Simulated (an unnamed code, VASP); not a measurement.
# B (Boron) in two plane-wave programs

One calculation is typed for both programs; each brings its own data sets. How far apart do they land? The cell is taken from a series of runs on this material, whose earlier steps may have relaxed, scaled, displaced or heated it; both programs get it as it stands.

Program: the unnamed code. Level of theory: plane waves, with VASP 6.6.1 beside it; LDA. Results are calculated unless marked as measured.

**1. The starting structure**

The structure is trigonal, space group R-3m (No. 166). The conventional cell has a = 4.918 Å, b = 4.918 Å, c = 12.581 Å, α = 90.00°, β = 90.00°, γ = 120.00°. B has 6 B at 1.67 to 1.81 Å nearest. Nearest to B lie 5 B at 1.79 to 1.81 Å.

**2. VASP: single point, LDA**

A single point takes one fixed geometry, so differences don't come from the geometry; what else differs is listed under the comparison.

Lines of VASP's logs that name or quote its potential files are left out.

INCAR reads:

```
SYSTEM = B
PREC = Accurate
ENCUT = 420
EDIFF = 1E-06
NELM = 120
ISMEAR = 0
SIGMA = 0.01
LREAL = .FALSE.
ALGO = Normal
GGA = PW92
NBANDS = 30
LORBIT = 11
LWAVE = .FALSE.
LCHARG = .FALSE.
ISIF = 2
LASPH = .TRUE.
GGA_COMPAT = .FALSE.
EFERMI = MIDGAP
KPAR = 2
```

POSCAR reads:

```
B
1.0
    2.4589500000      1.4196754444      4.1935000000
   -2.4589500000      1.4196754444      4.1935000000
    0.0000000000     -2.8393508888      4.1935000000
B
12
Direct
    0.0101900000      0.6536100000      0.0101900000
    0.0101900000      0.0101900000      0.6536100000
    0.6536100000      0.0101900000      0.0101900000
    0.9898100000      0.3463900000      0.9898100000
    0.3463900000      0.9898100000      0.9898100000
    0.9898100000      0.9898100000      0.3463900000
    0.2211800000      0.6306000000      0.2211800000
    0.2211800000      0.2211800000      0.6306000000
    0.6306000000      0.2211800000      0.2211800000
    0.7788200000      0.3694000000      0.7788200000
    0.3694000000      0.7788200000      0.7788200000
    0.7788200000      0.7788200000      0.3694000000
```

KPOINTS reads:

```
Automatic mesh
0
Gamma
6 6 6
0 0 0
```

Potentials, in the order of the species: B (LDA family, release 64).

On the command line:

```bash
$ mpirun -np 2 vasp_std
```

Numbers of over 12 decimals in the logs are rounded to 6 here.

Log:

```text
[banner, memory and clock lines left out]
running    2 mpi-ranks, on    1 nodes
 distrk:  each k-point on    1 cores,    2 groups
 distr:  one band on    1 cores,    1 groups

 POSCAR found type information on POSCAR B
 POSCAR found :  1 types and      12 ions
|                                                                             |
|               ----> ADVICE to this user running VASP <----                  |
|                                                                             |
|     You enforced a specific xc type in the INCAR file but a different       |
|     [... a line on the potential file left out ...]
|     I HOPE YOU KNOW WHAT YOU ARE DOING!                                     |
|                                                                             |

 LDA part: xc-table for (Slater(with rela. corr.)+PW92), standard interpolation
 POSCAR, INCAR and KPOINTS ok, starting setup
 FFT: planning ... GRIDC
 FFT: planning ... GRID_SOFT
 FFT: planning ... GRID
 WAVECAR not read
 entering main loop
       N       E                     dE             d eps       ncg     rms          rms(c)
DAV:   1     0.433715074509E+02    0.43372E+02   -0.14519E+04  1920   0.924E+02
DAV:   2    -0.899948609162E+02   -0.13337E+03   -0.12675E+03  2422   0.193E+02
DAV:   3    -0.945675160573E+02   -0.45727E+01   -0.45392E+01  2576   0.325E+01
DAV:   4    -0.945995255858E+02   -0.32010E-01   -0.31975E-01  2528   0.285E+00
DAV:   5    -0.945998875414E+02   -0.36196E-03   -0.36190E-03  2512   0.295E-01    0.103E+01
DAV:   6    -0.904845206462E+02    0.41154E+01   -0.47840E+00  2232   0.109E+01    0.542E+00
DAV:   7    -0.895674422963E+02    0.91708E+00   -0.23355E+00  2392   0.720E+00    0.171E+00
DAV:   8    -0.895210408623E+02    0.46401E-01   -0.29047E-01  2348   0.272E+00    0.441E-01
DAV:   9    -0.895196513177E+02    0.13895E-02   -0.28850E-02  2336   0.898E-01    0.161E-01
DAV:  10    -0.895191240429E+02    0.52727E-03   -0.40319E-03  2316   0.347E-01    0.453E-02
DAV:  11    -0.895191008127E+02    0.23230E-04   -0.21585E-04  2432   0.798E-02    0.165E-02
DAV:  12    -0.895190772753E+02    0.23537E-04   -0.61279E-05  2410   0.419E-02    0.467E-03
DAV:  13    -0.895190785350E+02   -0.12597E-05   -0.92778E-06  2394   0.145E-02    0.212E-03
DAV:  14    -0.895190783938E+02    0.14123E-06   -0.72151E-07  1538   0.424E-03
   1 F= -.89519078E+02 E0= -.89519078E+02  d E =0.000000E+00
```

OUTCAR, selected parts (step 2):

```text
ion  position               nearest neighbor table
   1  0.010  0.654  0.010-   4 1.67   2 1.75   3 1.75   7 1.80  11 1.81  12 1.81
   2  0.010  0.010  0.654-   6 1.67   3 1.75   1 1.75   8 1.80  10 1.81  11 1.81
   3  0.654  0.010  0.010-   5 1.67   2 1.75   1 1.75   9 1.80  10 1.81  12 1.81
   4  0.990  0.346  0.990-   1 1.67   6 1.75   5 1.75  10 1.80   9 1.81   8 1.81
   5  0.346  0.990  0.990-   3 1.67   6 1.75   4 1.75  11 1.80   7 1.81   8 1.81
   6  0.990  0.990  0.346-   2 1.67   4 1.75   5 1.75  12 1.80   9 1.81   7 1.81
   7  0.221  0.631  0.221-  11 1.79  12 1.79   1 1.80   5 1.81   6 1.81   8 2.01   9 2.01
   8  0.221  0.221  0.631-  10 1.79  11 1.79   2 1.80   4 1.81   5 1.81   7 2.01   9 2.01
   9  0.631  0.221  0.221-  10 1.79  12 1.79   3 1.80   4 1.81   6 1.81   8 2.01   7 2.01
  10  0.779  0.369  0.779-   9 1.79   8 1.79   4 1.80   3 1.81   2 1.81  12 2.01  11 2.01
  11  0.369  0.779  0.779-   7 1.79   8 1.79   5 1.80   1 1.81   2 1.81  12 2.01  10 2.01
  12  0.779  0.779  0.369-   7 1.79   9 1.79   6 1.80   3 1.81   1 1.81  10 2.01  11 2.01

  LATTYP: Found a trigonal (rhomboedric) cell.
 ALAT       =     5.0643218421
 COS(alpha) =     0.5284944640

 Subroutine GETGRP returns: Found 12 space group operations
 (whereof 12 operations were pure point group operations)

The static configuration has the point symmetry D_3d.

 Found     32 irreducible k-points:

   k-points           NKPTS =     32   k-points in BZ     NKDIM =     32   number of bands    NBANDS=     30

   dimension x,y,z NGX =    36 NGY =   36 NGZ =   36
   dimension x,y,z NGXF=    72 NGYF=   72 NGZF=   72

   ENCUT  =  420.0 eV  30.87 Ry    5.56 a.u.   8.46  8.46  8.46*2*pi/ulx,y,z

   NELECT =      36.0000    total number of electrons

 k-points in reciprocal lattice and weights: Automatic mesh
   0.00000000  0.00000000  0.00000000       0.005
   0.16666667 -0.00000000  0.00000000       0.028
   0.33333333 -0.00000000  0.00000000       0.028
   0.50000000  0.00000000 -0.00000000       0.014
   0.16666667  0.16666667  0.00000000       0.028
   0.33333333  0.16666667 -0.00000000       0.056
   0.50000000  0.16666667  0.00000000       0.056
  -0.33333333  0.16666667 -0.00000000       0.056
  -0.16666667  0.16666667  0.00000000       0.028
[...]
-0.33333333  0.50000000  0.33333333       0.028
   0.50000000  0.50000000  0.50000000       0.005

 average (electrostatic) potential at core
       1 -30.6616       2 -30.6616       3 -30.6616       4 -30.6616       5 -30.6616
       6 -30.6616       7 -32.1286       8 -32.1286       9 -32.1286      10 -32.1286
      11 -32.1286      12 -32.1286

 E-fermi :   6.6182

 k-point     1 :       0.0000    0.0000    0.0000
  band No.  band energies     occupation
    ...
     14       1.5072      2.00000
     15       4.5411      2.00000
     16       5.0795      2.00000
     17       5.0795      2.00000
     18       5.5425      2.00000
     19       7.3396      0.00000
     20      10.3746      0.00000
     21      10.3746      0.00000
     22      10.5813      0.00000
     23      10.5813      0.00000
    ...

 k-point     2 :       0.1667   -0.0000    0.0000
  band No.  band energies     occupation
    ...
     14       2.2349      2.00000
     15       4.2352      2.00000
     16       4.5995      2.00000
     17       4.7029      2.00000
     18       5.2270      2.00000
     19       7.5996      0.00000
     20       9.3691      0.00000
     21       9.8319      0.00000
     22      11.1167      0.00000
     23      11.5732      0.00000
    ...

 k-point     3 :       0.3333   -0.0000    0.0000
  band No.  band energies     occupation
    ...
     14       2.7888      2.00000
     15       3.4444      2.00000
     16       3.5777      2.00000
     17       3.9026      2.00000
     18       5.2957      2.00000
     19       7.9474      0.00000
     20       9.5218      0.00000
     21       9.7160      0.00000
     22      10.2239      0.00000
     23      11.1701      0.00000
    ...

  Total       -5.8972385     -5.8972385     -5.7021621      0.0000000      0.0000000      0.0000000
  in kB     -107.5703573   -107.5703573   -104.0120062      0.0000000      0.0000000      0.0000000
  external PRESSURE =    -106.3842403 kB  Pullay stress =       0.0000000 kB

  energy-cutoff  :      420.00
  volume of cell :       87.83
      direct lattice vectors                 reciprocal lattice vectors
     2.458950000  1.419675444  4.193500000     0.203338823  0.117397724  0.079488097
    -2.458950000  1.419675444  4.193500000    -0.203338823  0.117397724  0.079488097
     0.000000000 -2.839350889  4.193500000     0.000000000 -0.234795449  0.079488097

 POSITION                                       TOTAL-FORCE (eV/Angst)
 -----------------------------------------------------------------------------------
     -1.58214      0.91345      2.82638        -0.212759      0.122836      0.246336
      0.00000     -1.82690      2.82638        -0.000000     -0.245673      0.246336
      1.58214      0.91345      2.82638         0.212759      0.122836      0.246336
      1.58214     -0.91345      9.75412         0.212759     -0.122836     -0.246336
     -1.58214     -0.91345      9.75412        -0.212759     -0.122836     -0.246336
      0.00000      1.82690      9.75412        -0.000000      0.245673     -0.246336
     -1.00674      0.58124      4.49946        -0.236971      0.136815     -0.102027
      0.00000     -1.16249      4.49946        -0.000000     -0.273630     -0.102027
      1.00674      0.58124      4.49946         0.236971      0.136815     -0.102027
      1.00674     -0.58124      8.08104         0.236971     -0.136815      0.102027
     -1.00674     -0.58124      8.08104        -0.236971     -0.136815      0.102027
      0.00000      1.16249      8.08104        -0.000000      0.273630      0.102027
 -----------------------------------------------------------------------------------
    total drift:                               -0.000000      0.000000      0.000000

  FREE ENERGIE OF THE ION-ELECTRON SYSTEM (eV)
  ---------------------------------------------------
  free  energy   TOTEN  =       -89.5190783938 eV

  energy  without entropy=      -89.5190783938  energy(sigma->0) =      -89.51907839

 total charge
# of ion       s       p       d       tot
------------------------------------------
    1        0.698   1.396   0.000   2.094
    2        0.698   1.396   0.000   2.094
    3        0.698   1.396   0.000   2.094
    4        0.698   1.396   0.000   2.094
    5        0.698   1.396   0.000   2.094
    6        0.698   1.396   0.000   2.094
    7        0.649   1.287   0.000   1.936
    8        0.649   1.287   0.000   1.936
    9        0.649   1.287   0.000   1.936
   10        0.649   1.287   0.000   1.936
   11        0.649   1.287   0.000   1.936
   12        0.649   1.287   0.000   1.936
--------------------------------------------------
tot          8.084  16.094   0.000  24.178

[... 3 further parts left out ...]
```

The run ends at a pressure of -10.64 GPa, with forces up to 0.35 eV/Å.

**3. The unnamed code: single point, LDA**

The unnamed code runs on its default PAW (the set named soft_2) files.

The same cell, functional (in two slightly different forms) and mesh now go to the unnamed code, which takes its cutoff from its data sets.

input.yaml reads:

```yaml
crystal:
  lattice:
    - [2.45895, 1.4196754444, 4.1935]
    - [-2.45895, 1.4196754444, 4.1935]
    - [0.0, -2.8393508888, 4.1935]
  atoms:
    - { symbol: B, position: [0.01019, 0.65361, 0.01019] }
    - { symbol: B, position: [0.01019, 0.01019, 0.65361] }
    - { symbol: B, position: [0.65361, 0.01019, 0.01019] }
    - { symbol: B, position: [0.98981, 0.34639, 0.98981] }
    - { symbol: B, position: [0.34639, 0.98981, 0.98981] }
    - { symbol: B, position: [0.98981, 0.98981, 0.34639] }
    - { symbol: B, position: [0.22118, 0.6306, 0.22118] }
    - { symbol: B, position: [0.22118, 0.22118, 0.6306] }
    - { symbol: B, position: [0.6306, 0.22118, 0.22118] }
    - { symbol: B, position: [0.77882, 0.3694, 0.77882] }
    - { symbol: B, position: [0.3694, 0.77882, 0.77882] }
    - { symbol: B, position: [0.77882, 0.77882, 0.3694] }
kpoints:
  mp_grid: { grid: [6, 6, 6] }
hamiltonian:
  xc: lda
scf:
  occupations: { method: fixed }
  n_extra_bands: 60
output:
  optics: { e_range: [0, 25], de: 0.1, sigma: 0.2 }
```

On the command line:

```bash
$ dft run input.yaml --threads 3 --pin off --max-ram 64512MiB --backend cuda --devices 1 --max-vram 24GiB --events-out ev --progress --plain --runs-dir out
```

Log:

```text
scf.n_extra_bands = 60 over 18 filled bands (N_el = 36.0): the run solves 78 bands
GPUs: using 1 of 1 available (devices: 1).
Engine: dft, x86_64-unknown-linux-gnu
Pseudopotentials: kind: paw
Pseudopotential: B, paw, valence charge 3, recommended cutoff 420 eV (normal), B.paw
Functional definition: SPW92
  exchange = slater_x
  correlation = pw_c
device memory: the entry about to start is reckoned to put 3.2 GiB on a device that reports 70.9 GiB free (of which the cap on the GPU budget leaves the run 24.0 GiB)
GPU FFT provider: cuFFT
GPU libraries: cuBLAS 13.8.2, cuFFT 12.4.0, cuSOLVER 12.3.4
Crystal: 12 atoms, lattice volume = 87.835 Å³
Basis set: ecut = 420 eV, 1731 PW (Γ)
Bands: 78, of which v1, the nominal top of the filled ones, is band 18 counted from 1 (17 counted from 0)
Symmetry: 12 space group operations
Space group: R-3m (ITA 166), of the structure as read, at distance tolerance 4.4e-5 Å
k-points: 32 of 216
Non-local potential: B, projectors of the file, l = 0: 2, l = 1: 2, l = 2: 1
PAW form: soft (Blöchl's): semilocal exchange-correlation on the pseudo side does not see the compensation charge
PAW frozen core: B, regenerated for the run's functional, and the local potential with it (the file was generated under x = pbe(κ = 0.804, μ = 0.219515), c = pbe(β = 0.066725))
PAW one-centre angular grid: B, 110 points (default); XC on 64 Gauss nodes
Initial density: superposition of atomic densities (neutral atoms: chi_scale 0, normalization atom), corrected by the library's trained network
Initial wavefunctions: pseudopotential atomic-orbital guess
GPU buffer pool allocated for 46656 grid points (all kernels)
GPU transforms: local potential and band sums: pruned to the plane-wave sphere, on 36×36×36
Functional: x = slater, c = lda
SCF iter   1: F=—  HF=-1797.163160 eV  |F-HF|=—  |Δ(HF+E_count)|=         —  Δρ=7.55e-3  dr2=4.07e-2  ethr=1.77e-3  ⟨swp⟩=4.3  Hψ=9002  notcnv=0  defer=1785
preconditioner: auto → none  [insulator: Δε(μ)=1.525 eV  Ē_g=24.616 eV  n_scr=14 (ndim 8)  ℏωp=23.8 eV  f_vac=0.000  ε∞_Penn≈1.9]
SCF iter   2: F=—  HF=-1797.147148 eV  |F-HF|=—  |Δ(HF+E_count)|=   1.60e-2  Δρ=3.26e-3  dr2=5.10e-3  ethr=1.13e-4  ⟨swp⟩=2.0  Hψ=2948  notcnv=0  defer=1851
SCF iter   3: F=—  HF=-1797.145487 eV  |F-HF|=—  |Δ(HF+E_count)|=   1.66e-3  Δρ=8.46e-4  dr2=8.74e-4  ethr=1.42e-5  ⟨swp⟩=2.0  Hψ=1399  notcnv=0  defer=1852
SCF iter   4: F=—  HF=-1797.145220 eV  |F-HF|=—  |Δ(HF+E_count)|=   2.68e-4  Δρ=3.21e-4  dr2=6.36e-5  ethr=2.43e-6  ⟨swp⟩=2.0  Hψ=1283  notcnv=0  defer=1852
SCF iter   5: F=—  HF=-1797.145262 eV  |F-HF|=—  |Δ(HF+E_count)|=   4.21e-5  Δρ=9.13e-5  dr2=7.53e-6  ethr=1.77e-7  ⟨swp⟩=2.0  Hψ=1255  notcnv=0  defer=1728
SCF iter   6: F=—  HF=-1797.145258 eV  |F-HF|=—  |Δ(HF+E_count)|=   3.46e-6  Δρ=1.25e-5  dr2=6.17e-8  ethr=2.09e-8  ⟨swp⟩=2.0  Hψ=1247  notcnv=0  defer=1728
SCF iter   7: F=—  HF=-1797.145269 eV  |F-HF|=—  |Δ(HF+E_count)|=   1.08e-5  Δρ=1.91e-6  dr2=1.65e-9  ethr=1.71e-10  ⟨swp⟩=2.8  Hψ=1339  notcnv=0  defer=1728
SCF iter   8: F=—  HF=-1797.145269 eV  |F-HF|=—  |Δ(HF+E_count)|=  9.82e-11  Δρ=2.54e-7  dr2=2.47e-11  ethr=4.60e-12  ⟨swp⟩=2.6  Hψ=1359  notcnv=0  defer=1728
SCF iter   9: F=-1797.145269 eV  HF=-1797.145269 eV  |F-HF|=2.27e-13  |Δ(HF+E_count)|=  9.32e-12  Δρ=2.68e-8  dr2=4.75e-13  ethr=1.00e-12  ⟨swp⟩=11.5  Hψ=18258  notcnv=0
SCF 1 converged in 9 iterations: F = -1797.145269 eV  dr2 = 4.75e-13
  greatest PAW one-centre occupation: 0.540 electrons in one spin orbital (limit 2), on the B atom at site 5 (counted from 0), in its partial waves of l = 0
device memory: the entry about to start is reckoned to put 0.1 GiB on a device that reports 67.0 GiB free (of which the cap on the GPU budget leaves the run 24.0 GiB)
Optics k sum: 0 of 32 k-points
Optics k sum: 2 of 32 k-points
[...]
Optics k sum: 32 of 32 k-points
device memory: the entry about to start is reckoned to put 0.1 GiB on a device that reports 68.6 GiB free (of which the cap on the GPU budget leaves the run 24.0 GiB)
SCF converged after 9 iterations
Free energy (F): -1797.145269 eV
Harris-Foulkes:  -1797.145269 eV  (|F-HF|=2.27e-13)
Internal energy: -1797.145269 eV  (E = F + TS)
E sigma→0 (E₀):  -1797.145269 eV
Fermi energy:    8.727118 eV
--- Per-component energies (eV) ---
  E_band       = 84.771374
  E_kinetic    = 597.203171
  E_local      = -377.961146  (includes V_loc(G=0)·N_el)
  E_nonlocal   = 141.733467
  E_hartree    = 110.752543
  E_xc         = -386.397831
  E_vxc        = -460.095799  (∫ρ·V_xc dr)
  E_paw        = -871.047414  (= ΣΔE_a)
  E_vpaw       = -37.613360  (= ΣTr[D̂ρ^β])
  E_aug_tail   = -0.000041  (compensation charges beyond the density's cutoff)
  E_ewald      = -1011.978030
  E_core_change = 0.550011  (= ΣΔE_core)
  E_smearing   = -0.000000  (= −TS)
  E_closure    = -0.000000  (closes the sum)
  Σ components = -1797.145269   (vs F -1797.145269, Δ=0.00e0)
--- Band table (eV; the first three rows and the last of 32) ---
  k-point 0: bands = [... 14 lower, 7.3692, 7.9075, 7.9075, 8.3724, 10.1693, 13.1980, 13.1980, 13.4093, ... 56 higher]
  k-point 1: bands = [... 14 lower, 7.0630, 7.4286, 7.5312, 8.0558, 10.4283, 12.1965, 12.6575, 13.9414, ... 56 higher]
  k-point 2: bands = [... 14 lower, 6.2713, 6.4067, 6.7314, 8.1242, 10.7753, 12.3488, 12.5420, 13.0493, ... 56 higher]
  k-point 31: bands = [... 14 lower, 5.8057, 6.9001, 6.9001, 8.7271, 11.3283, 11.4821, 11.4821, 13.5854, ... 56 higher]
```

Elapsed: 29 s, on 1 × NVIDIA H100 80GB HBM3 (shared by up to 3 runs) with 3 threads of AMD EPYC 7R13 (Zen 3), shared host.

**4. Side by side**

Known differences besides the potentials themselves: fixed occupations in the unnamed code, narrow Gaussian smearing in VASP; VASP's log shows a relativistic correction to its local exchange, the unnamed code's none. Total energies have different zeros and are not compared.

Compared:

```tsv
quantity	unnamed code	VASP	difference
gap on the k mesh (eV)	1.442	1.443	-0.001
```

A gap on the mesh is an upper bound, since the band edges may lie between its points.

**5. Results**

```yaml
difference_in_gap_on_the_k_mesh_single_point_lda: -5.2e-4 eV
```

In words: The difference in gap on the k mesh is -5.2e-4 eV (single point, LDA), within the 0.08 eV picked in this series as the mark of a large difference. How closely two codes agree says nothing of how well the functional describes the real material.

[Lines on the potential files, build, host, timing and source positions are cut from VASP's logs without a mark.]

[Logs are printed without paths, hosts, clocks, repeated set-up lines and the standing remarks that a program may print on its own settings, such as how far it seeks lower states.]

[Hosts, paths, dates, database ids (printed as entryN), source tags and the programs' standing remarks are cut or masked in the printed files.]

[VASP runs that did not converge can be left out without a line of their own.]
